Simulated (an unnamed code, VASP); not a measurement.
# Cross-check of GaP between VASP and the unnamed code, part 2 of 2

Wanted: the spread between two codes on one cell, functional and k mesh. The cell is taken from a series of runs on this material, whose earlier steps may have relaxed, scaled, displaced or heated it; both programs get it as it stands.

VASP 6.6.1 and the unnamed code.

So far: Set-up; the unnamed code: zone-centre phonons, PBE.

## 3. VASP: zone-centre phonons, PBE

Level of this step: PBE; plane waves and PAW (P, Ga_d) (VASP).

The same cell, functional and mesh now go to VASP, with its own data sets.

Lines of VASP's logs that name or quote its potential files are left out.

File INCAR:

```
SYSTEM = GaP
PREC = Accurate
ENCUT = 500
EDIFF = 1E-08
NELM = 120
ISMEAR = 0
SIGMA = 0.01
LREAL = .FALSE.
ALGO = Normal
GGA = PE
NBANDS = 15
LORBIT = 11
LWAVE = .FALSE.
LCHARG = .FALSE.
ISIF = 2
IBRION = 8
LEPSILON = .TRUE.
LASPH = .TRUE.
GGA_COMPAT = .FALSE.
EFERMI = MIDGAP
KPAR = 2
```

File POSCAR:

```
GaP
1.0
   -0.0511888999      2.7571362304      2.7571362304
    2.7571362304     -0.0511888999      2.7571362304
    2.7571362304      2.7571362304     -0.0511888999
P Ga
1 1
Direct
    0.7488621808      0.7488621808      0.7488621808
    0.0011378192      0.0011378192      0.0011378192
```

File KPOINTS:

```
Automatic mesh
0
Gamma
12 12 12
0 0 0
```

PAW data sets: P and Ga_d (PBE family, release 64).

Run with:

```console
$ mpirun -np 2 vasp_std
```

Numbers of over 12 decimals in the logs are rounded to 6 here.

The program printed:

```text
[banner, memory and clock lines left out]
running    2 mpi-ranks, on    1 nodes
 distrk:  each k-point on    1 cores,    2 groups
 distr:  one band on    1 cores,    1 groups

 POSCAR found type information on POSCAR P Ga
 POSCAR found :  2 types and       2 ions
 LDA part: xc-table for (Slater+PW92), standard interpolation
 POSCAR, INCAR and KPOINTS ok, starting setup
 FFT: planning ... GRIDC
 FFT: planning ... GRID_SOFT
 FFT: planning ... GRID
 WAVECAR not read
 entering main loop
       N       E                     dE             d eps       ncg     rms          rms(c)
DAV:   1     0.806683051038E+02    0.80668E+02   -0.89672E+03  5742   0.165E+03
DAV:   2    -0.302018666710E+01   -0.83688E+02   -0.79912E+02  6335   0.312E+02
DAV:   3    -0.925384346737E+01   -0.62337E+01   -0.62089E+01  7056   0.686E+01
DAV:   4    -0.936036624951E+01   -0.10652E+00   -0.10649E+00  7012   0.977E+00
DAV:   5    -0.936259250557E+01   -0.22263E-02   -0.22261E-02  7435   0.122E+00    0.397E+00
DAV:   6    -0.913117370396E+01    0.23142E+00   -0.39907E-01  8764   0.104E+01    0.259E+00
DAV:   7    -0.910872565206E+01    0.22448E-01   -0.87944E-02  7434   0.198E+00    0.106E+00
DAV:   8    -0.910912239364E+01   -0.39674E-03   -0.12953E-02  7092   0.143E+00    0.148E-01
DAV:   9    -0.910952782341E+01   -0.40543E-03   -0.13838E-03  7213   0.561E-01    0.892E-02
DAV:  10    -0.910960315528E+01   -0.75332E-04   -0.11508E-04  8238   0.103E-01    0.454E-02
DAV:  11    -0.910968001405E+01   -0.76859E-04   -0.10651E-04  6629   0.920E-02    0.514E-03
DAV:  12    -0.910967966857E+01    0.34548E-06   -0.42232E-06  7386   0.269E-02    0.272E-03
DAV:  13    -0.910968007094E+01   -0.40237E-06   -0.10636E-06  7066   0.800E-03    0.165E-03
DAV:  14    -0.910968004254E+01    0.28407E-07   -0.56139E-08  7422   0.274E-03    0.101E-03
DAV:  15    -0.910968004690E+01   -0.43647E-08   -0.61354E-09  5348   0.567E-04
   1 F= -.91096800E+01 E0= -.91096800E+01  d E =0.000000E+00
 Linear response reoptimize wavefunctions to high precision
DAV:   1    -0.910968005137E+01   -0.44683E-08   -0.18634E-09  6314   0.507E-04
DAV:   2    -0.910968005137E+01   -0.27285E-11   -0.16516E-10  4046   0.109E-04
 Linear response G [H, r] |phi>, progress :
  Direction:   1
       N       E                     dE             d eps       ncg     rms
RMM:   1    -0.390599928269E+02   -0.39060E+02    0.18150E+02  6577   0.222E+02
RMM:   2    -0.460334112497E+02   -0.69734E+01   -0.20868E+01 11947   0.329E+01
RMM:   3    -0.469719416755E+02   -0.93853E+00   -0.20404E+00 11802   0.803E+00
RMM:   4    -0.469925855427E+02   -0.20644E-01   -0.11475E-01 12312   0.227E+00
RMM:   5    -0.469968774063E+02   -0.42919E-02   -0.12550E-02 12532   0.615E-01
RMM:   6    -0.469966146559E+02    0.26275E-03    0.96593E-04 12762   0.204E-01
RMM:   7    -0.469969093722E+02   -0.29472E-03   -0.79394E-04 12816   0.753E-02
RMM:   8    -0.469968742626E+02    0.35110E-04   -0.27853E-04 12959   0.314E-02
RMM:   9    -0.469968939110E+02   -0.19648E-04   -0.43709E-04 12892   0.141E-02
RMM:  10    -0.469968893877E+02    0.45233E-05   -0.38380E-04 12719   0.754E-03
RMM:  11    -0.469968892122E+02    0.17554E-06   -0.38037E-04 11547   0.462E-03
RMM:  12    -0.469969203969E+02   -0.31185E-04   -0.69204E-04  9941   0.342E-03
RMM:  13    -0.469969096167E+02    0.10780E-04   -0.58398E-04  8513   0.289E-03
RMM:  14    -0.469969067537E+02    0.28630E-05   -0.55499E-04  7296   0.267E-03
RMM:  15    -0.469969067931E+02   -0.39435E-07   -0.55531E-04  6833   0.255E-03
RMM:  16    -0.469969066186E+02    0.17451E-06   -0.55142E-04  6642   0.250E-03
RMM:  17    -0.469969062890E+02    0.32959E-06   -0.53910E-04  6495   0.246E-03
 Linear response G [H, r] |phi>, progress :
  Direction:   2
       N       E                     dE             d eps       ncg     rms
RMM:   1    -0.392263280519E+02   -0.39226E+02    0.14818E+02  6673   0.225E+02
RMM:   2    -0.506500985103E+02   -0.11424E+02   -0.14174E+01 12075   0.327E+01
RMM:   3    -0.522690121619E+02   -0.16189E+01   -0.22278E+00 11598   0.803E+00
RMM:   4    -0.522440316916E+02    0.24980E-01    0.28798E-02 12218   0.235E+00
RMM:   5    -0.522656839323E+02   -0.21652E-01   -0.40345E-02 12359   0.628E-01
RMM:   6    -0.522607993456E+02    0.48846E-02    0.20447E-02 12629   0.206E-01
RMM:   7    -0.522630552931E+02   -0.22559E-02   -0.99959E-04 12685   0.739E-02
RMM:   8    -0.522627806977E+02    0.27460E-03    0.19253E-03 12845   0.310E-02
RMM:   9    -0.522629120625E+02   -0.13136E-03    0.64813E-04 12826   0.140E-02
RMM:  10    -0.522629110945E+02    0.96801E-06    0.66659E-04 12649   0.758E-03
RMM:  11    -0.522628521582E+02    0.58936E-04    0.12578E-03 11558   0.479E-03
RMM:  12    -0.522628883035E+02   -0.36145E-04    0.89659E-04 10184   0.363E-03
RMM:  13    -0.522628809829E+02    0.73206E-05    0.97004E-04  8575   0.316E-03
RMM:  14    -0.522628821464E+02   -0.11635E-05    0.95830E-04  7432   0.289E-03
[...]
Direction:   2
       N       E                     dE             d eps       ncg     rms          rms(c)
RMM:   1    -0.196424265954E+00   -0.19642E+00    0.65708E+00  6250   0.880E+00
RMM:   2    -0.165089696726E+01   -0.14545E+01   -0.89830E-02 11379   0.192E+00
RMM:   3    -0.165600102551E+01   -0.51041E-02   -0.30038E-02 12424   0.609E-01
[...]
RMM:  13    -0.131860680046E+01    0.58848E-06   -0.31641E-07 21535   0.196E-04    0.738E-06
 change of polarisation eV/A/(eV/A) component  1 :     2.432     0.475    -0.547
 dielectric tensor                  component  1 :    11.213     1.996    -2.298
 Linear response to external field, progress :
  Direction:   2
       N       E                     dE             d eps       ncg     rms          rms(c)
RMM:   1    -0.175389055798E+00   -0.17539E+00    0.48787E+00 15635   0.792E+00
RMM:   2    -0.127452113747E+01   -0.10991E+01   -0.80342E-02 28888   0.179E+00    0.155E+00
RMM:   3    -0.124361767679E+01    0.30903E-01   -0.31640E-02 29030   0.102E+00    0.922E-01
RMM:   4    -0.129432651158E+01   -0.50709E-01   -0.30896E-02 29256   0.101E+00    0.190E-01
RMM:   5    -0.131103800318E+01   -0.16711E-01   -0.18568E-03 29779   0.302E-01    0.423E-02
RMM:   6    -0.131737286604E+01   -0.63349E-02   -0.20545E-04 30331   0.109E-01    0.336E-02
RMM:   7    -0.131826211452E+01   -0.88925E-03   -0.45700E-05 28159   0.445E-02    0.292E-03
RMM:   8    -0.131862675319E+01   -0.36464E-03   -0.79905E-07 31190   0.161E-02    0.176E-03
RMM:   9    -0.131860353079E+01    0.23222E-04    0.13095E-06 29462   0.636E-03    0.757E-04
RMM:  10    -0.131861172212E+01   -0.81913E-05    0.53041E-07 29895   0.263E-03    0.238E-04
RMM:  11    -0.131860828580E+01    0.34363E-05    0.68837E-07 30241   0.121E-03    0.153E-04
RMM:  12    -0.131860502199E+01    0.32638E-05    0.10090E-07 29898   0.478E-04    0.727E-05
RMM:  13    -0.131860449515E+01    0.52684E-06    0.25811E-08 21619   0.199E-04    0.863E-06
 change of polarisation eV/A/(eV/A) component  2 :     0.282     2.432    -0.354
 dielectric tensor                  component  2 :     1.184    11.213    -1.489
 Linear response to external field, progress :
  Direction:   3
       N       E                     dE             d eps       ncg     rms          rms(c)
RMM:   1    -0.176935973411E+00   -0.17694E+00    0.48632E+00 15634   0.791E+00
RMM:   2    -0.127456515788E+01   -0.10976E+01   -0.80901E-02 28882   0.179E+00    0.155E+00
RMM:   3    -0.124363143195E+01    0.30934E-01   -0.31704E-02 29031   0.102E+00    0.921E-01
RMM:   4    -0.129429848166E+01   -0.50667E-01   -0.30705E-02 29240   0.101E+00    0.190E-01
RMM:   5    -0.131108167291E+01   -0.16783E-01   -0.19708E-03 29780   0.302E-01    0.422E-02
RMM:   6    -0.131737529936E+01   -0.62936E-02   -0.20486E-04 30328   0.109E-01    0.336E-02
RMM:   7    -0.131826484801E+01   -0.88955E-03   -0.34234E-05 28159   0.444E-02    0.293E-03
RMM:   8    -0.131862876960E+01   -0.36392E-03    0.46984E-06 31204   0.161E-02    0.178E-03
RMM:   9    -0.131860521445E+01    0.23555E-04   -0.31184E-06 29441   0.636E-03    0.764E-04
RMM:  10    -0.131861324094E+01   -0.80265E-05   -0.29608E-08 29847   0.262E-03    0.240E-04
RMM:  11    -0.131860967820E+01    0.35627E-05   -0.12787E-06 30270   0.120E-03    0.154E-04
RMM:  12    -0.131860624819E+01    0.34300E-05    0.78223E-08 29926   0.476E-04    0.757E-05
RMM:  13    -0.131860567197E+01    0.57622E-06   -0.24055E-07 21504   0.197E-04    0.769E-06
 change of polarisation eV/A/(eV/A) component  3 :     0.476    -0.547     2.432
 dielectric tensor                  component  3 :     1.997    -2.299    11.213
 Linear response DOF=           2
 Linear response progress:
  Degree of freedom:   1/  2
       N       E                     dE             d eps       ncg     rms          rms(c)
RMM:   1    -0.509536013798E-01   -0.50954E-01    0.69274E-03 32562   0.167E+00
RMM:   2    -0.472788911650E-01    0.36747E-02   -0.54278E-03 26249   0.480E-01    0.113E-01
RMM:   3    -0.473714339342E-01   -0.92543E-04   -0.38536E-04 28825   0.151E-01    0.566E-02
RMM:   4    -0.477076050268E-01   -0.33617E-03   -0.52623E-05 28576   0.588E-02    0.111E-02
RMM:   5    -0.477434259099E-01   -0.35821E-04   -0.48820E-06 30317   0.208E-02    0.703E-03
RMM:   6    -0.477261355833E-01    0.17290E-04   -0.11798E-06 28286   0.796E-03    0.374E-03
RMM:   7    -0.477260295906E-01    0.10599E-06   -0.40964E-07 28956   0.324E-03    0.546E-04
RMM:   8    -0.477241112251E-01    0.19184E-05    0.92378E-08 28876   0.113E-03    0.206E-04
RMM:   9    -0.477235331667E-01    0.57806E-06    0.11548E-07 29820   0.400E-04    0.465E-05
RMM:  10    -0.477235607919E-01   -0.27625E-07    0.11157E-07 27797   0.150E-04    0.798E-06
RMM:  11    -0.477235336139E-01    0.27178E-07    0.10054E-07 29505   0.608E-05    0.102E-05
RMM:  12    -0.477235422475E-01   -0.86336E-08    0.11151E-07 28781   0.277E-05    0.237E-06
RMM:  13    -0.477235544152E-01   -0.12168E-07    0.11754E-07 28529   0.133E-05    0.401E-07
RMM:  14    -0.477235555371E-01   -0.11219E-08    0.10251E-07 22002   0.714E-06    0.216E-07
RMM:  15    -0.477235567042E-01   -0.11671E-08    0.94162E-08 16563   0.458E-06    0.167E-07
 first order change of Fermi-energy  -0.34963E+00
 force on displaced ion       1 direction 1 :  -8.593  -0.220  -0.220
 Born effective charge ion    1 direction 1 :  -2.288   0.043   0.043
 Linear response progress:
  Degree of freedom:   2/  2
       N       E                     dE             d eps       ncg     rms          rms(c)
RMM:   1    -0.164015230739E+00   -0.16402E+00    0.72072E-02 17989   0.798E+00
RMM:   2    -0.162649842832E+00    0.13654E-02   -0.24426E-02 27703   0.138E+00    0.498E-02
RMM:   3    -0.163030477469E+00   -0.38063E-03   -0.35849E-03 29116   0.415E-01    0.371E-02
RMM:   4    -0.162821351066E+00    0.20913E-03   -0.13181E-03 30377   0.172E-01    0.137E-02
RMM:   5    -0.162801410993E+00    0.19940E-04   -0.29962E-05 30690   0.458E-02    0.513E-03
RMM:   6    -0.162808935532E+00   -0.75245E-05    0.45681E-06 29502   0.173E-02    0.813E-04
RMM:   7    -0.162814720569E+00   -0.57850E-05    0.45837E-06 30195   0.713E-03    0.179E-04
RMM:   8    -0.162815415087E+00   -0.69452E-06    0.27695E-06 30425   0.302E-03    0.774E-05
RMM:   9    -0.162815642893E+00   -0.22781E-06    0.12970E-06 29636   0.127E-03    0.211E-05
RMM:  10    -0.162815692073E+00   -0.49180E-07    0.57458E-07 30599   0.580E-04    0.110E-05
RMM:  11    -0.162815814724E+00   -0.12265E-06    0.16511E-07 29929   0.266E-04    0.491E-06
RMM:  12    -0.162815823386E+00   -0.86616E-08    0.96299E-08 30364   0.129E-04    0.176E-06
 first order change of Fermi-energy   0.35014E+00
 force on displaced ion       2 direction 1 :  -8.568  -0.231  -0.231
 Born effective charge ion    2 direction 1 :   2.273  -0.043  -0.043
 Born effective charges drift removed
 Linear response finished
```

Parts of OUTCAR (step 3):

```text
ion  position               nearest neighbor table
   1  0.749  0.749  0.749-   2 2.39   2 2.42   2 2.42   2 2.42
   2  0.001  0.001  0.001-   1 2.39   1 2.42   1 2.42   1 2.42

  LATTYP: Found a trigonal (rhomboedric) cell.
 ALAT       =     3.8995154429
 COS(alpha) =     0.4813510734

 Subroutine GETGRP returns: Found  6 space group operations
 (whereof  6 operations were pure point group operations)

The static configuration has the point symmetry C_3v.

 Found    189 irreducible k-points:

   k-points           NKPTS =    189   k-points in BZ     NKDIM =    189   number of bands    NBANDS=     15

   dimension x,y,z NGX =    28 NGY =   28 NGZ =   28
   dimension x,y,z NGXF=    56 NGYF=   56 NGZF=   56

   ENCUT  =  500.0 eV  36.75 Ry    6.06 a.u.   7.11  7.11  7.11*2*pi/ulx,y,z

   NELECT =      18.0000    total number of electrons

 k-points in reciprocal lattice and weights: Automatic mesh
   0.00000000  0.00000000  0.00000000       0.001
   0.08333333  0.00000000 -0.00000000       0.003
   0.16666667  0.00000000  0.00000000       0.003
   0.25000000  0.00000000 -0.00000000       0.003
   0.33333333  0.00000000 -0.00000000       0.003
   0.41666667  0.00000000  0.00000000       0.003
   0.50000000  0.00000000 -0.00000000       0.002
   0.08333333  0.08333333 -0.00000000       0.003
   0.16666667  0.08333333 -0.00000000       0.007
[...]
-0.41666667  0.50000000  0.41666667       0.003
   0.50000000  0.50000000  0.50000000       0.001

 average (electrostatic) potential at core
       1 -83.9859       2 -65.9420

  Total       -0.6079517     -0.6079517     -0.6079517      0.2997973      0.2997973      0.2997973
  in kB      -22.6072122    -22.6072122    -22.6072122     11.1482245     11.1482245     11.1482245
  external PRESSURE =     -22.6072122 kB  Pullay stress =       0.0000000 kB

  energy-cutoff  :      500.00
  volume of cell :       43.09
      direct lattice vectors                 reciprocal lattice vectors
    -0.051188900  2.757136230  2.757136230    -0.176373815  0.179710311  0.179710311
     2.757136230 -0.051188900  2.757136230     0.179710311 -0.176373815  0.179710311
     2.757136230  2.757136230 -0.051188900     0.179710311  0.179710311 -0.176373815

 POSITION                                       TOTAL-FORCE (eV/Angst)
 -----------------------------------------------------------------------------------
      4.09110      4.09110      4.09110         0.001151      0.001151      0.001151
      0.00622      0.00622      0.00622        -0.001151     -0.001151     -0.001151
 -----------------------------------------------------------------------------------
    total drift:                                0.000134      0.000134      0.000135

 MACROSCOPIC STATIC DIELECTRIC TENSOR (including local field effects in DFT)
 ------------------------------------------------------
          11.212625    -0.151553    -0.151553
          -0.151553    11.212625    -0.151553
          -0.151553    -0.151553    11.212625
 ------------------------------------------------------

 PIEZOELECTRIC TENSOR (including local field effects)  for field in x, y, z        (C/m^2)
          XX          YY          ZZ          XY          YZ          ZX
  --------------------------------------------------------------------------------
  x     0.03325    -0.03621    -0.03621    -0.00381     0.83270    -0.00381
  y    -0.03621     0.03325    -0.03621    -0.00381    -0.00381     0.83270
  z    -0.03621    -0.03621     0.03325     0.83270    -0.00381    -0.00381

 BORN EFFECTIVE CHARGES (including local field effects) (in |e|, cummulative output)
 ---------------------------------------------------------------------------------
 ion    1
    1    -2.28035     0.04262     0.04262
    2     0.04262    -2.28035     0.04262
    3     0.04262     0.04262    -2.28035
 ion    2
    1     2.28035    -0.04262    -0.04262
    2    -0.04262     2.28035    -0.04262
    3    -0.04262    -0.04262     2.28035

 Eigenvectors and eigenvalues of the dynamical matrix
 ----------------------------------------------------

   1 f  =   10.144996 THz    63.742888 2PiTHz  338.400629 cm-1    41.956312 meV
             X         Y         Z           dx          dy          dz
      4.091097  4.091097  4.091097    -0.480442   -0.480442   -0.480442
      0.006216  0.006216  0.006216     0.320170    0.320170    0.320170

   2 f  =    9.761946 THz    61.336117 2PiTHz  325.623478 cm-1    40.372148 meV
             X         Y         Z           dx          dy          dz
      4.091097  4.091097  4.091097    -0.676972    0.284172    0.392799
      0.006216  0.006216  0.006216     0.450226   -0.188991   -0.261235

   3 f  =    9.761946 THz    61.336117 2PiTHz  325.623478 cm-1    40.372148 meV
             X         Y         Z           dx          dy          dz
      4.091097  4.091097  4.091097     0.062716   -0.617632    0.554917
      0.006216  0.006216  0.006216    -0.041710    0.410762   -0.369052

   4 f/i=    0.000773 THz     0.004855 2PiTHz    0.025774 cm-1     0.003196 meV
             X         Y         Z           dx          dy          dz
      4.091097  4.091097  4.091097     0.320170    0.320170    0.320170
      0.006216  0.006216  0.006216     0.480442    0.480442    0.480442

   5 f/i=    0.009857 THz     0.061933 2PiTHz    0.328791 cm-1     0.040765 meV
             X         Y         Z           dx          dy          dz
      4.091097  4.091097  4.091097    -0.157953   -0.287930    0.445883
      0.006216  0.006216  0.006216    -0.237503   -0.432939    0.670442

   6 f/i=    0.009857 THz     0.061933 2PiTHz    0.328791 cm-1     0.040765 meV
             X         Y         Z           dx          dy          dz
      4.091097  4.091097  4.091097     0.423667   -0.348625   -0.075042
      0.006216  0.006216  0.006216     0.637037   -0.524202   -0.112835

 MACROSCOPIC STATIC DIELECTRIC TENSOR IONIC CONTRIBUTION
 ------------------------------------------------------
           2.555233    -0.157187    -0.157187
          -0.157187     2.555233    -0.157187
          -0.157187    -0.157187     2.555233
 ------------------------------------------------------

 ELASTIC MODULI CONTR FROM IONIC RELAXATION (kBar)
 Direction    XX          YY          ZZ          XY          YZ          ZX
 --------------------------------------------------------------------------------
 XX          -2.2132     -2.1311     -2.1311     -9.3599    -12.3664     -9.6638
 YY          -2.1311     -2.2132     -2.1311     -9.6638     -9.3599    -12.3664
 ZZ          -2.1311     -2.1311     -2.2132    -12.3664     -9.6638     -9.3599
 XY          -9.3599     -9.6638    -12.3664   -117.4470    -17.3589    -17.3589
 YZ         -12.3664     -9.3599     -9.6638    -17.3589   -117.4470    -17.3589
 ZX          -9.6638    -12.3664     -9.3599    -17.3589    -17.3589   -117.4470
 --------------------------------------------------------------------------------

 PIEZOELECTRIC TENSOR IONIC CONTR  for field in x, y, z        (C/m^2)
          XX          YY          ZZ          XY          YZ          ZX
  --------------------------------------------------------------------------------
  x    -0.04714    -0.03310    -0.03310     0.00556    -0.50863    -0.04640
  y    -0.03310    -0.04714    -0.03310    -0.04640     0.00556    -0.50863
  z    -0.03310    -0.03310    -0.04714    -0.50863    -0.04640     0.00556
```

The gap is read on the k-mesh alone, so it is an upper bound where the band edges lie off the mesh. Energies printed during the response cycles are not total energies of the cell. The dielectric response converges more slowly with the mesh than energies do, so tensor and charges may still move on a finer one.

## 4. Comparison

Known differences besides the potentials themselves: fixed occupations in the unnamed code, narrow Gaussian smearing in VASP; VASP's response is taken on the typed mesh, the unnamed code refines its own for the field response alone; the cutoff is 420 eV in the unnamed code and 500 eV in VASP. Total energies have different zeros and are not compared.

Both answers:

```tsv
quantity	unnamed code	VASP	difference
ε∞ xx	11.00	11.21	-1.94 %
ε∞ yy	11.00	11.21	-1.94 %
ε∞ zz	11.00	11.21	-1.94 %
Born charge of P1 (mean of the diagonal) (e)	-2.25	-2.28	+0.03
Born charge of Ga2 (mean of the diagonal) (e)	2.25	2.28	-0.03
optical mode 1 to 2 (cm⁻¹)	326.8	325.6	+0.37 %
optical mode 3 (cm⁻¹)	339.6	338.4	+0.35 %
```

Modes are paired by rising frequency, not by their patterns, so a pair may set unlike modes beside each other; they are those without the splitting of longitudinal modes.

## 5. Outcome

| Quantity | Value |
| --- | --- |
| r.m.s. difference of the optical zone-centre modes, each program's sorted by frequency (zone-centre phonons, PBE) | 1.2 cm⁻¹ |
| difference in ε∞ xx (zone-centre phonons, PBE) | -1.9 % |

In words: The r.m.s. difference of the optical zone-centre modes, each program's sorted by frequency is 1.2 cm⁻¹ (zone-centre phonons, PBE). Among the rows given in per cent, the largest difference of the zone-centre phonons, PBE pair is in ε∞ xx, -1.9 %. Such differences can come from data sets, numerical settings and the points named under the comparisons, not from the functional's error against experiment.

[Lines on the potential files, build, host, timing and source positions are cut from VASP's logs without a mark.]

[Logs are printed without paths, hosts, clocks, repeated set-up lines and the standing remarks that a program may print on its own settings, such as how far it seeks lower states.]

[Hosts, paths, dates, database ids (printed as entryN), source tags and the programs' standing remarks are cut or masked in the printed files.]

[VASP runs that did not converge can be left out without a line of their own.]
